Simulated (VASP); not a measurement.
# Gap, carriers and strain in NiO2, part 7 of 8

Wanted: where the band edges of NiO2 lie, how heavy the carriers are and how strain moves the gap. The start is a computed cell from the Materials Project.

VASP 6.6.1, plane waves and PAW; the level of theory is named at each step.

Still holding for the runs below: This run has no spin polarisation, although Ni can carry a moment.

So far. Step 12 (Bands of the strained cell, strain hydrostatic 0.5 %): The run ends at a pressure of -3.50 GPa, with forces up to 0.0049 eV/Å. Step 16 (Bands of the strained cell, strain along x 0.5 %): The run ends at a pressure of -3.14 GPa, with forces up to 0.0031 eV/Å.

### Step 17. Strained cell, atoms relaxed

Level of this step: LDA, no spin polarisation; plane waves and PAW (Ni, O) (VASP).

INCAR reads:

```
SYSTEM = NiO2
PREC = Accurate
ENCUT = 520
EDIFF = 1E-06
NELM = 100
ISMEAR = 0
SIGMA = 0.02
LREAL = .FALSE.
ALGO = Normal
GGA = CA
NBANDS = 17
LASPH = .TRUE.
LORBIT = 11
LWAVE = .FALSE.
LCHARG = .FALSE.
KPAR = 4
IBRION = 2
NSW = 30
ISIF = 2
EDIFFG = -0.003
```

POSCAR reads:

```
NiO2
1.0
    1.4021288560      0.8054718746      6.9742950000
   -1.4021288560      0.8054718746      6.9742950000
    0.0000000000     -1.6109437493      6.9742950000
Ni O
1 2
Direct
    0.0000000000      0.0000000000      0.0000000000
    0.6235508795      0.6235508795      0.6235508795
    0.3764491205      0.3764491205      0.3764491205
```

KPOINTS reads:

```
Automatic mesh
0
Gamma
12 12 12
0 0 0
```

PAW data sets: Ni and O (LDA family, release 64).

Launch:

```
> mpirun -np 4 vasp_std
```

Log:

```text
[... set-up lines as in an earlier step ...]
 entering main loop
       N       E                     dE             d eps       ncg     rms          rms(c)
DAV:   1     0.172310841675E+03    0.17231E+03   -0.11133E+04 16216   0.137E+03
DAV:   2    -0.103048643816E+02   -0.18262E+03   -0.17011E+03 18687   0.315E+02
DAV:   3    -0.276239372452E+02   -0.17319E+02   -0.17151E+02 18685   0.114E+02
DAV:   4    -0.279039807927E+02   -0.28004E+00   -0.27980E+00 20922   0.158E+01
[...]
DAV:  14    -0.200773250952E+02    0.44941E-04   -0.12627E-04 21362   0.336E-01    0.478E-03
DAV:  15    -0.200773257860E+02   -0.69079E-06   -0.10815E-05 17164   0.311E-02    0.340E-03
DAV:  16    -0.200773264287E+02   -0.64264E-06   -0.11607E-06 14289   0.306E-02
   1 F= -.20077326E+02 E0= -.20077326E+02  d E =-.200773E+02
[...]
2 F= -.20077596E+02 E0= -.20077596E+02  d E =-.269488E-03
[...]
3 F= -.20077598E+02 E0= -.20077598E+02  d E =-.271341E-03
[...]
4 F= -.20077597E+02 E0= -.20077597E+02  d E =-.270989E-03
[...]
5 F= -.20077599E+02 E0= -.20077599E+02  d E =-.165139E-05
 trial-energy change:   -0.000002  1 .order   -0.000002   -0.000003   -0.000001
 step:   1.3639(harm=  1.3639)  dis= 0.00033  next Energy=   -20.077599 (dE=-0.175E-05)
 reached required accuracy - stopping structural energy minimisation
```

It took 8 min on 4 MPI ranks of AMD EPYC 9R45, shared host; peak memory 2.3 GiB.

OUTCAR, selected parts (step 17):

```text
  Total       -1.1606555     -0.9130073     -0.0449394      0.0000000      0.0012739      0.0000000
  in kB      -39.3481252    -30.9524456     -1.5235195      0.0000000      0.0431876      0.0000000
  external PRESSURE =     -23.9413634 kB  Pullay stress =       0.0000000 kB

 POSITION                                       TOTAL-FORCE (eV/Angst)
 -----------------------------------------------------------------------------------
      0.00000     -0.00000      0.00000         0.000000      0.000000     -0.000000
      0.00000     -0.00162     13.04292         0.000000     -0.000725      0.002070
      0.00000      0.00162      7.87997         0.000000      0.000725     -0.002070
 -----------------------------------------------------------------------------------
    total drift:                               -0.000000      0.000000      0.000000

  FREE ENERGIE OF THE ION-ELECTRON SYSTEM (eV)
  ---------------------------------------------------
  free  energy   TOTEN  =       -20.0775990695 eV

  energy  without entropy=      -20.0775990695  energy(sigma->0) =      -20.07759907

[... 2 parts as in an earlier step ...]

[... 2 further parts left out ...]
[key lines of the parts left out:]
E-fermi :  -1.0456
```

### Step 18. Bands of the strained cell

INCAR: that of step 17 with these lines changed.

```diff
@@ -10,3 +10,3 @@
 GGA = CA
-NBANDS = 17
+NBANDS = 24
 LASPH = .TRUE.
@@ -16,5 +16,2 @@
 KPAR = 4
-IBRION = 2
-NSW = 30
 ISIF = 2
-EDIFFG = -0.003
```

POSCAR reads:

```
NiO2
1.0
    1.4021288560      0.8054718746      6.9742950000
   -1.4021288560      0.8054718746      6.9742950000
    0.0000000000     -1.6109437493      6.9742950000
Ni O
1 2
Direct
    0.0000000000      0.0000000000      0.0000000000
    0.6230453931      0.6230453931      0.6240504682
    0.3769546069      0.3769546069      0.3759495318
```

KPOINTS is that of step 17.

KPOINTS_OPT reads:

```
Line mode
16
Line-mode
Reciprocal
  0.00000000   0.00000000   0.00000000 GAMMA
 -0.50000000  -0.50000000   0.00000000 Y

 -0.50000000  -0.50000000   0.00000000 Y
 -0.33777943  -0.33777943   0.17555886 F

 -0.33777943  -0.33777943   0.17555886 F
  0.00000000   0.00000000   0.50000000 L

  0.00000000   0.00000000   0.50000000 L
 -0.17480883   0.17480883   0.50000000 I

  0.17480883   0.82519117   0.50000000 I1
  0.50000000   0.50000000   0.50000000 Z

  0.50000000   0.50000000   0.50000000 Z
  0.33777943   0.33777943   0.82444114 F1

 -0.50000000  -0.50000000   0.00000000 Y
 -0.66133615  -0.33866385   0.00000000 X1

 -0.33866385   0.33866385   0.00000000 X
  0.00000000   0.00000000   0.00000000 GAMMA

  0.00000000   0.00000000   0.00000000 GAMMA
 -0.50000000   0.00000000   0.00000000 N

  0.00000000   0.50000000   0.50000000 M
  0.00000000   0.00000000   0.00000000 GAMMA
```

Launch:

```
> mpirun -np 4 vasp_std
```

Log:

```text
[... set-up lines as in an earlier step ...]
 entering main loop
       N       E                     dE             d eps       ncg     rms          rms(c)
DAV:   1     0.162891726637E+03    0.16289E+03   -0.10359E+04 23024   0.971E+02
DAV:   2    -0.124540698205E+02   -0.17535E+03   -0.15861E+03 25296   0.260E+02
DAV:   3    -0.276882712369E+02   -0.15234E+02   -0.15054E+02 28416   0.820E+01
DAV:   4    -0.279049999400E+02   -0.21673E+00   -0.21666E+00 24536   0.103E+01
[...]
DAV:  14    -0.200775977979E+02    0.63368E-04   -0.12255E-04 28336   0.275E-01    0.629E-03
DAV:  15    -0.200775985366E+02   -0.73872E-06   -0.13532E-05 26320   0.263E-02    0.220E-03
DAV:  16    -0.200775990835E+02   -0.54689E-06   -0.47736E-07 23720   0.141E-02
   1 F= -.20077599E+02 E0= -.20077599E+02  d E =-.195160E-41
 Start KPOINTS_OPT (optional k-point list driver)
k-point batch [1-160\160]
       N       E                     dE             ncg
DAV:   1     0.130350211137E+05   -0.10592E+06     7688
DAV:   2    -0.139778844278E+05   -0.27013E+05     8560
DAV:   3    -0.163381309637E+05   -0.23602E+04     9584
DAV:   4    -0.163754790288E+05   -0.37348E+02     8408
DAV:   5    -0.163763877114E+05   -0.90868E+00     9888
DAV:   6    -0.163764388880E+05   -0.51177E-01    10976
DAV:   7    -0.163764390286E+05   -0.14053E-03     9816
DAV:   8    -0.163764390304E+05   -0.18205E-05     5992
DAV:   9    -0.163764390307E+05   -0.30830E-06     6144
```

Run time: 8.3 min. Hardware: 4 MPI ranks; peak memory 3.5 GiB.

From OUTCAR (step 18):

```text
  Total       -1.1449981     -0.8991123     -0.0253957      0.0000000      0.0006926      0.0000000
  in kB      -38.8173136    -30.4813809     -0.8609574      0.0000000      0.0234792      0.0000000
  external PRESSURE =     -23.3865506 kB  Pullay stress =       0.0000000 kB

 POSITION                                       TOTAL-FORCE (eV/Angst)
 -----------------------------------------------------------------------------------
      0.00000      0.00000      0.00000         0.000000     -0.000000     -0.000000
      0.00000     -0.00162     13.04292         0.000000     -0.000416      0.002188
      0.00000      0.00162      7.87997         0.000000      0.000416     -0.002188
 -----------------------------------------------------------------------------------
    total drift:                                0.000000      0.000000     -0.000000

  FREE ENERGIE OF THE ION-ELECTRON SYSTEM (eV)
  ---------------------------------------------------
  free  energy   TOTEN  =       -20.0775990835 eV

  energy  without entropy=      -20.0775990835  energy(sigma->0) =      -20.07759908

[... 2 parts as in an earlier step ...]

[... 1 further part left out ...]
[key lines of the parts left out:]
E-fermi :  -1.0258
```

The run ends at a pressure of -2.34 GPa, with forces up to 0.0022 eV/Å.

### Step 19. Strained cell, atoms relaxed

INCAR: that of step 18 with these lines changed.

```diff
@@ -10,3 +10,3 @@
 GGA = CA
-NBANDS = 24
+NBANDS = 17
 LASPH = .TRUE.
@@ -16,2 +16,5 @@
 KPAR = 4
+IBRION = 2
+NSW = 30
 ISIF = 2
+EDIFFG = -0.003
```

POSCAR reads:

```
NiO2
1.0
    1.4021288560      0.8135670694      6.9742950000
   -1.4021288560      0.8135670694      6.9742950000
    0.0000000000     -1.6271341387      6.9742950000
Ni O
1 2
Direct
    0.0000000000      0.0000000000      0.0000000000
    0.6235508795      0.6235508795      0.6235508795
    0.3764491205      0.3764491205      0.3764491205
```

KPOINTS is that of step 18.

Launch:

```
> mpirun -np 4 vasp_std
```

Log:

```text
[... set-up lines as in an earlier step ...]
 entering main loop
       N       E                     dE             d eps       ncg     rms          rms(c)
DAV:   1     0.171307387648E+03    0.17131E+03   -0.11112E+04 16208   0.137E+03
DAV:   2    -0.104120566861E+02   -0.18172E+03   -0.16940E+03 18665   0.312E+02
DAV:   3    -0.276381093820E+02   -0.17226E+02   -0.17060E+02 18798   0.114E+02
DAV:   4    -0.279179858838E+02   -0.27988E+00   -0.27960E+00 20951   0.157E+01
[...]
DAV:  14    -0.200653751691E+02    0.55673E-04   -0.15847E-04 21942   0.343E-01    0.808E-03
DAV:  15    -0.200653754109E+02   -0.24180E-06   -0.15054E-05 20085   0.534E-02    0.537E-03
DAV:  16    -0.200653760004E+02   -0.58953E-06   -0.40418E-06 18045   0.552E-02
   1 F= -.20065376E+02 E0= -.20065376E+02  d E =-.200654E+02
[...]
2 F= -.20065614E+02 E0= -.20065614E+02  d E =-.238259E-03
[...]
3 F= -.20065617E+02 E0= -.20065617E+02  d E =-.241344E-03
[...]
4 F= -.20065617E+02 E0= -.20065617E+02  d E =-.240898E-03
[...]
5 F= -.20065622E+02 E0= -.20065622E+02  d E =-.501184E-05
 trial-energy change:   -0.000005  1 .order   -0.000002   -0.000003   -0.000001
 step:   1.4992(harm=  1.4992)  dis= 0.00038  next Energy=   -20.065619 (dE=-0.199E-05)
 reached required accuracy - stopping structural energy minimisation
```

It took 9.7 min on 4 MPI ranks; peak memory 2.3 GiB.

From OUTCAR (step 19):

```text
  Total       -1.2933487     -1.5407182     -0.0363786      0.0000000     -0.0016228      0.0000000
  in kB      -43.4103562    -51.7131455     -1.2210217      0.0000000     -0.0544698      0.0000000
  external PRESSURE =     -32.1148411 kB  Pullay stress =       0.0000000 kB

 POSITION                                       TOTAL-FORCE (eV/Angst)
 -----------------------------------------------------------------------------------
      0.00000      0.00000      0.00000         0.000000      0.000000      0.000000
      0.00000      0.00150     13.04991         0.000000      0.000928     -0.002848
      0.00000     -0.00150      7.87298         0.000000     -0.000928      0.002848
 -----------------------------------------------------------------------------------
    total drift:                                0.000000     -0.000000      0.000000

  FREE ENERGIE OF THE ION-ELECTRON SYSTEM (eV)
  ---------------------------------------------------
  free  energy   TOTEN  =       -20.0656219107 eV

  energy  without entropy=      -20.0656219107  energy(sigma->0) =      -20.06562191

[... 2 parts as in an earlier step ...]

[... 2 further parts left out ...]
[key lines of the parts left out:]
E-fermi :  -1.1087
```

### Step 20. Bands of the strained cell

INCAR: that of step 19 with these lines changed.

```diff
@@ -10,3 +10,3 @@
 GGA = CA
-NBANDS = 17
+NBANDS = 24
 LASPH = .TRUE.
@@ -16,5 +16,2 @@
 KPAR = 4
-IBRION = 2
-NSW = 30
 ISIF = 2
-EDIFFG = -0.003
```

POSCAR reads:

```
NiO2
1.0
    1.4021288560      0.8135670694      6.9742950000
   -1.4021288560      0.8135670694      6.9742950000
    0.0000000000     -1.6271341387      6.9742950000
Ni O
1 2
Direct
    0.0000000000      0.0000000000      0.0000000000
    0.6240211583      0.6240211583      0.6231012918
    0.3759788417      0.3759788417      0.3768987082
```

KPOINTS is that of step 19.

KPOINTS_OPT reads:

```
Line mode
16
Line-mode
Reciprocal
  0.00000000   0.00000000   0.00000000 GAMMA
 -0.50000000  -0.50000000   0.00000000 Y

 -0.50000000  -0.50000000   0.00000000 Y
 -0.33786925  -0.33786925   0.17573850 F

 -0.33786925  -0.33786925   0.17573850 F
  0.00000000   0.00000000   0.50000000 L

  0.00000000   0.00000000   0.50000000 L
 -0.17647558   0.17647558   0.50000000 I

  0.17647558   0.82352442   0.50000000 I1
  0.50000000   0.50000000   0.50000000 Z

  0.50000000   0.50000000   0.50000000 Z
  0.33786925   0.33786925   0.82426150 F1

 -0.50000000  -0.50000000   0.00000000 Y
 -0.66300290  -0.33699710   0.00000000 X1

 -0.33699710   0.33699710   0.00000000 X
  0.00000000   0.00000000   0.00000000 GAMMA

  0.00000000   0.00000000   0.00000000 GAMMA
 -0.50000000   0.00000000   0.00000000 N

  0.00000000   0.50000000   0.50000000 M
  0.00000000   0.00000000   0.00000000 GAMMA
```

Launch:

```
> mpirun -np 4 vasp_std
```

Log:

```text
[... set-up lines as in an earlier step ...]
 entering main loop
       N       E                     dE             d eps       ncg     rms          rms(c)
DAV:   1     0.162831121345E+03    0.16283E+03   -0.10320E+04 23000   0.966E+02
DAV:   2    -0.125680308935E+02   -0.17540E+03   -0.15861E+03 25288   0.259E+02
DAV:   3    -0.277063123663E+02   -0.15138E+02   -0.14968E+02 28296   0.816E+01
DAV:   4    -0.279194834463E+02   -0.21317E+00   -0.21311E+00 24560   0.102E+01
[...]
DAV:  14    -0.200656203801E+02    0.71794E-04   -0.14284E-04 28192   0.289E-01    0.558E-03
DAV:  15    -0.200656212625E+02   -0.88242E-06   -0.15694E-05 26176   0.274E-02    0.248E-03
DAV:  16    -0.200656220060E+02   -0.74347E-06   -0.94738E-07 23512   0.222E-02
   1 F= -.20065622E+02 E0= -.20065622E+02  d E =-.131099E-21
 Start KPOINTS_OPT (optional k-point list driver)
k-point batch [1-160\160]
       N       E                     dE             ncg
DAV:   1     0.140524425921E+05   -0.10568E+06     7696
DAV:   2    -0.131045744688E+05   -0.27157E+05     8568
DAV:   3    -0.155165619461E+05   -0.24120E+04     9616
DAV:   4    -0.155549680358E+05   -0.38406E+02     8400
DAV:   5    -0.155558624474E+05   -0.89441E+00     9952
DAV:   6    -0.155559153312E+05   -0.52884E-01    10856
DAV:   7    -0.155559154958E+05   -0.16461E-03     9952
DAV:   8    -0.155559154976E+05   -0.17599E-05     6088
DAV:   9    -0.155559154978E+05   -0.24900E-06     6192
```

Wall time 7.5 min (4 MPI ranks); peak memory 3.5 GiB.

Parts of OUTCAR (step 20):

```text
  Total       -1.2739533     -1.5195647     -0.0098209      0.0000000     -0.0010401      0.0000000
  in kB      -42.7593641    -51.0031415     -0.3296322      0.0000000     -0.0349103      0.0000000
  external PRESSURE =     -31.3640459 kB  Pullay stress =       0.0000000 kB

 POSITION                                       TOTAL-FORCE (eV/Angst)
 -----------------------------------------------------------------------------------
      0.00000      0.00000      0.00000         0.000000     -0.000000      0.000000
      0.00000      0.00150     13.04991         0.000000      0.000611     -0.003056
      0.00000     -0.00150      7.87298         0.000000     -0.000611      0.003056
 -----------------------------------------------------------------------------------
    total drift:                               -0.000000      0.000000      0.000000

  FREE ENERGIE OF THE ION-ELECTRON SYSTEM (eV)
  ---------------------------------------------------
  free  energy   TOTEN  =       -20.0656220060 eV

  energy  without entropy=      -20.0656220060  energy(sigma->0) =      -20.06562201

[... 2 parts as in an earlier step ...]

[... 1 further part left out ...]
[key lines of the parts left out:]
E-fermi :  -1.1297
```

Electronic bands along the path, in eV, zero at the valence-band top; v1 is the highest filled band, c1 the lowest empty one:

```csv
point,v4,v3,v2,v1,c1,c2,c3
Γ,-1.36,-1.13,-1.10,-0.06,2.34,2.34,6.90
0.47 of the way,-1.43,-0.81,-0.59,-0.26,1.17,2.11,8.55
Y,-1.77,-1.70,-1.63,-1.00,1.57,2.24,12.16
0.47 of the way,-1.77,-1.71,-1.62,-1.00,1.57,2.24,12.10
F,-1.77,-1.73,-1.60,-1.00,1.57,2.24,11.94
0.47 of the way,-1.77,-1.71,-1.62,-1.00,1.57,2.24,11.97
L,-1.77,-1.70,-1.63,-1.00,1.58,2.24,12.06
0.47 of the way,-2.26,-1.70,-1.17,-0.65,1.55,1.82,12.88
I,-2.73,-1.80,-0.76,-0.67,1.51,1.53,13.70
jump to I1,-2.73,-1.80,-0.76,-0.67,1.51,1.53,13.70
0.47 of the way,-1.44,-1.18,-0.53,-0.29,1.31,1.72,9.46
Z,-1.40,-1.13,-1.10,-0.04,2.34,2.34,7.62
0.47 of the way,-1.43,-0.80,-0.61,-0.23,1.20,2.12,8.68
F1,-1.77,-1.73,-1.60,-1.00,1.57,2.24,11.94
jump to Y,-1.77,-1.70,-1.63,-1.00,1.57,2.24,12.16
0.53 of the way,-2.29,-1.70,-1.14,-0.63,1.55,1.79,12.75
X1,-2.75,-1.81,-0.74,-0.70,1.51,1.52,13.78
jump to X,-2.75,-1.81,-0.74,-0.70,1.51,1.52,13.78
0.47 of the way,-1.45,-1.25,-0.60,-0.27,1.34,1.69,9.52
Γ,-1.36,-1.13,-1.10,-0.06,2.34,2.34,6.90
0.47 of the way,-1.43,-0.82,-0.58,-0.25,1.19,2.10,8.45
N,-1.77,-1.68,-1.63,-0.98,1.59,2.24,12.04
jump to M,-1.77,-1.67,-1.63,-0.98,1.58,2.24,12.17
0.47 of the way,-1.46,-0.89,-0.65,-0.35,1.12,2.10,8.99
Γ,-1.36,-1.13,-1.10,-0.06,2.34,2.34,6.90
```

Of the projections kept (Ni, O), the largest for each band there; the rest of the weight can lie on other orbitals:

| point | v4 | v3 | v2 | v1 | c1 | c2 | c3 |
| --- | --- | --- | --- | --- | --- | --- | --- |
| Γ | O 1.00 | O 0.92 | O 0.92 | Ni 0.75 | Ni 0.52 | Ni 0.52 | O 0.64 |
| Y | Ni 1.00 | O 0.93 | Ni 0.97 | Ni 0.84 | Ni 0.52 | Ni 0.50 | Ni 0.57 |
| F | Ni 0.99 | O 0.68 | Ni 0.80 | Ni 0.84 | Ni 0.52 | Ni 0.50 | Ni 0.64 |
| L | Ni 1.00 | O 0.93 | Ni 0.97 | Ni 0.84 | Ni 0.52 | Ni 0.50 | Ni 0.64 |
| I | O 0.80 | Ni 0.99 | Ni 0.74 | Ni 0.74 | Ni 0.54 | Ni 0.54 | O 0.68 |
| I1 | O 0.80 | Ni 0.99 | Ni 0.74 | Ni 0.74 | Ni 0.54 | Ni 0.54 | O 0.68 |

The path shows an indirect gap of 1.11 eV (valence top between I1 and Z, conduction bottom between Γ and Y). The least direct gap is 1.43 eV.

### Step 21. Strained cell, atoms relaxed

INCAR: that of step 20 with these lines changed.

```diff
@@ -10,3 +10,3 @@
 GGA = CA
-NBANDS = 24
+NBANDS = 17
 LASPH = .TRUE.
@@ -16,2 +16,5 @@
 KPAR = 4
+IBRION = 2
+NSW = 30
 ISIF = 2
+EDIFFG = -0.003
```

POSCAR reads:

```
NiO2
1.0
    1.4021288560      0.8095194720      6.9394235250
   -1.4021288560      0.8095194720      6.9394235250
    0.0000000000     -1.6190389440      6.9394235250
Ni O
1 2
Direct
    0.0000000000      0.0000000000      0.0000000000
    0.6235508795      0.6235508795      0.6235508795
    0.3764491205      0.3764491205      0.3764491205
```

KPOINTS is that of step 20.

Launch:

```
> mpirun -np 4 vasp_std
```

Log:

```text
[... set-up lines as in an earlier step ...]
 entering main loop
       N       E                     dE             d eps       ncg     rms          rms(c)
DAV:   1     0.170524458016E+03    0.17052E+03   -0.11157E+04  6466   0.137E+03
DAV:   2    -0.109149901860E+02   -0.18144E+03   -0.16922E+03  7521   0.314E+02
DAV:   3    -0.276437566208E+02   -0.16729E+02   -0.16580E+02  7415   0.112E+02
DAV:   4    -0.279121624018E+02   -0.26841E+00   -0.26815E+00  8203   0.154E+01
[...]
DAV:  14    -0.200719977697E+02    0.45314E-04   -0.13160E-04  8393   0.336E-01    0.499E-03
DAV:  15    -0.200719985035E+02   -0.73376E-06   -0.11676E-05  6805   0.319E-02    0.346E-03
DAV:  16    -0.200719991781E+02   -0.67465E-06   -0.15798E-06  5638   0.375E-02
   1 F= -.20071999E+02 E0= -.20071999E+02  d E =-.200720E+02
[...]
N       E                     dE             d eps       ncg     rms          rms(c)
DAV:   1    -0.200721026909E+02   -0.10419E-03   -0.19603E-01  6434   0.367E+00    0.148E-01
DAV:   2    -0.200724842988E+02   -0.38161E-03   -0.43672E-03  8820   0.809E-01    0.122E-01
DAV:   3    -0.200724362698E+02    0.48029E-04   -0.45810E-04  8346   0.677E-01    0.793E-02
DAV:   4    -0.200724022917E+02    0.33978E-04   -0.90597E-05  7968   0.304E-01    0.319E-02
DAV:   5    -0.200724006828E+02    0.16089E-05   -0.23944E-05  9983   0.762E-02    0.531E-03
DAV:   6    -0.200724005395E+02    0.14329E-06   -0.22116E-06  6097   0.191E-02
   2 F= -.20072401E+02 E0= -.20072401E+02  d E =-.401361E-03
 trial-energy change:   -0.000401  1 .order   -0.000402   -0.000759   -0.000044
 step:   1.0621(harm=  1.0621)  dis= 0.00455  next Energy=   -20.072402 (dE=-0.403E-03)
[...]
N       E                     dE             d eps       ncg     rms          rms(c)
DAV:   1    -0.200724008451E+02   -0.16225E-06   -0.76370E-04  6472   0.230E-01    0.969E-03
DAV:   2    -0.200724023879E+02   -0.15428E-05   -0.17523E-05  8730   0.525E-02    0.787E-03
DAV:   3    -0.200724021600E+02    0.22793E-06   -0.18396E-06  4317   0.450E-02
   3 F= -.20072402E+02 E0= -.20072402E+02  d E =-.402982E-03
[...]
reached required accuracy - stopping structural energy minimisation
```

Elapsed: 2.8 min, on 4 MPI ranks; peak memory 1.5 GiB; 11 min of CPU time.

OUTCAR, selected parts (step 21):

```text
  Total       -1.2206182     -1.2206182     -0.0332210      0.0000000      0.0000000      0.0000000
  in kB      -41.3809586    -41.3809586     -1.1262466      0.0000000      0.0000000      0.0000000
  external PRESSURE =     -27.9627212 kB  Pullay stress =       0.0000000 kB

 POSITION                                       TOTAL-FORCE (eV/Angst)
 -----------------------------------------------------------------------------------
     -0.00000      0.00000      0.00000         0.000000      0.000000      0.000000
      0.00000      0.00000     12.97671         0.000000      0.000000     -0.001720
      0.00000      0.00000      7.84157         0.000000     -0.000000      0.001720
 -----------------------------------------------------------------------------------
    total drift:                                0.000000      0.000000      0.000000

  FREE ENERGIE OF THE ION-ELECTRON SYSTEM (eV)
  ---------------------------------------------------
  free  energy   TOTEN  =       -20.0724021600 eV

  energy  without entropy=      -20.0724021600  energy(sigma->0) =      -20.07240216

[... 2 parts as in an earlier step ...]

[... 2 further parts left out ...]
[key lines of the parts left out:]
E-fermi :  -1.0189
```

[end of part 7 of 8]

[Lines on the potential files, build, host, timing and source positions are cut from VASP's logs without a mark.]

[Logs are printed without paths, hosts, clocks, repeated set-up lines and the standing remarks that a program may print on its own settings, such as how far it seeks lower states.]

[Hosts, paths, dates, database ids (printed as entryN), source tags and the programs' standing remarks are cut or masked in the printed files.]

[In band tables of VASP the shares of atoms and orbitals are scaled to a sum of 1 inside the atoms' spheres.]
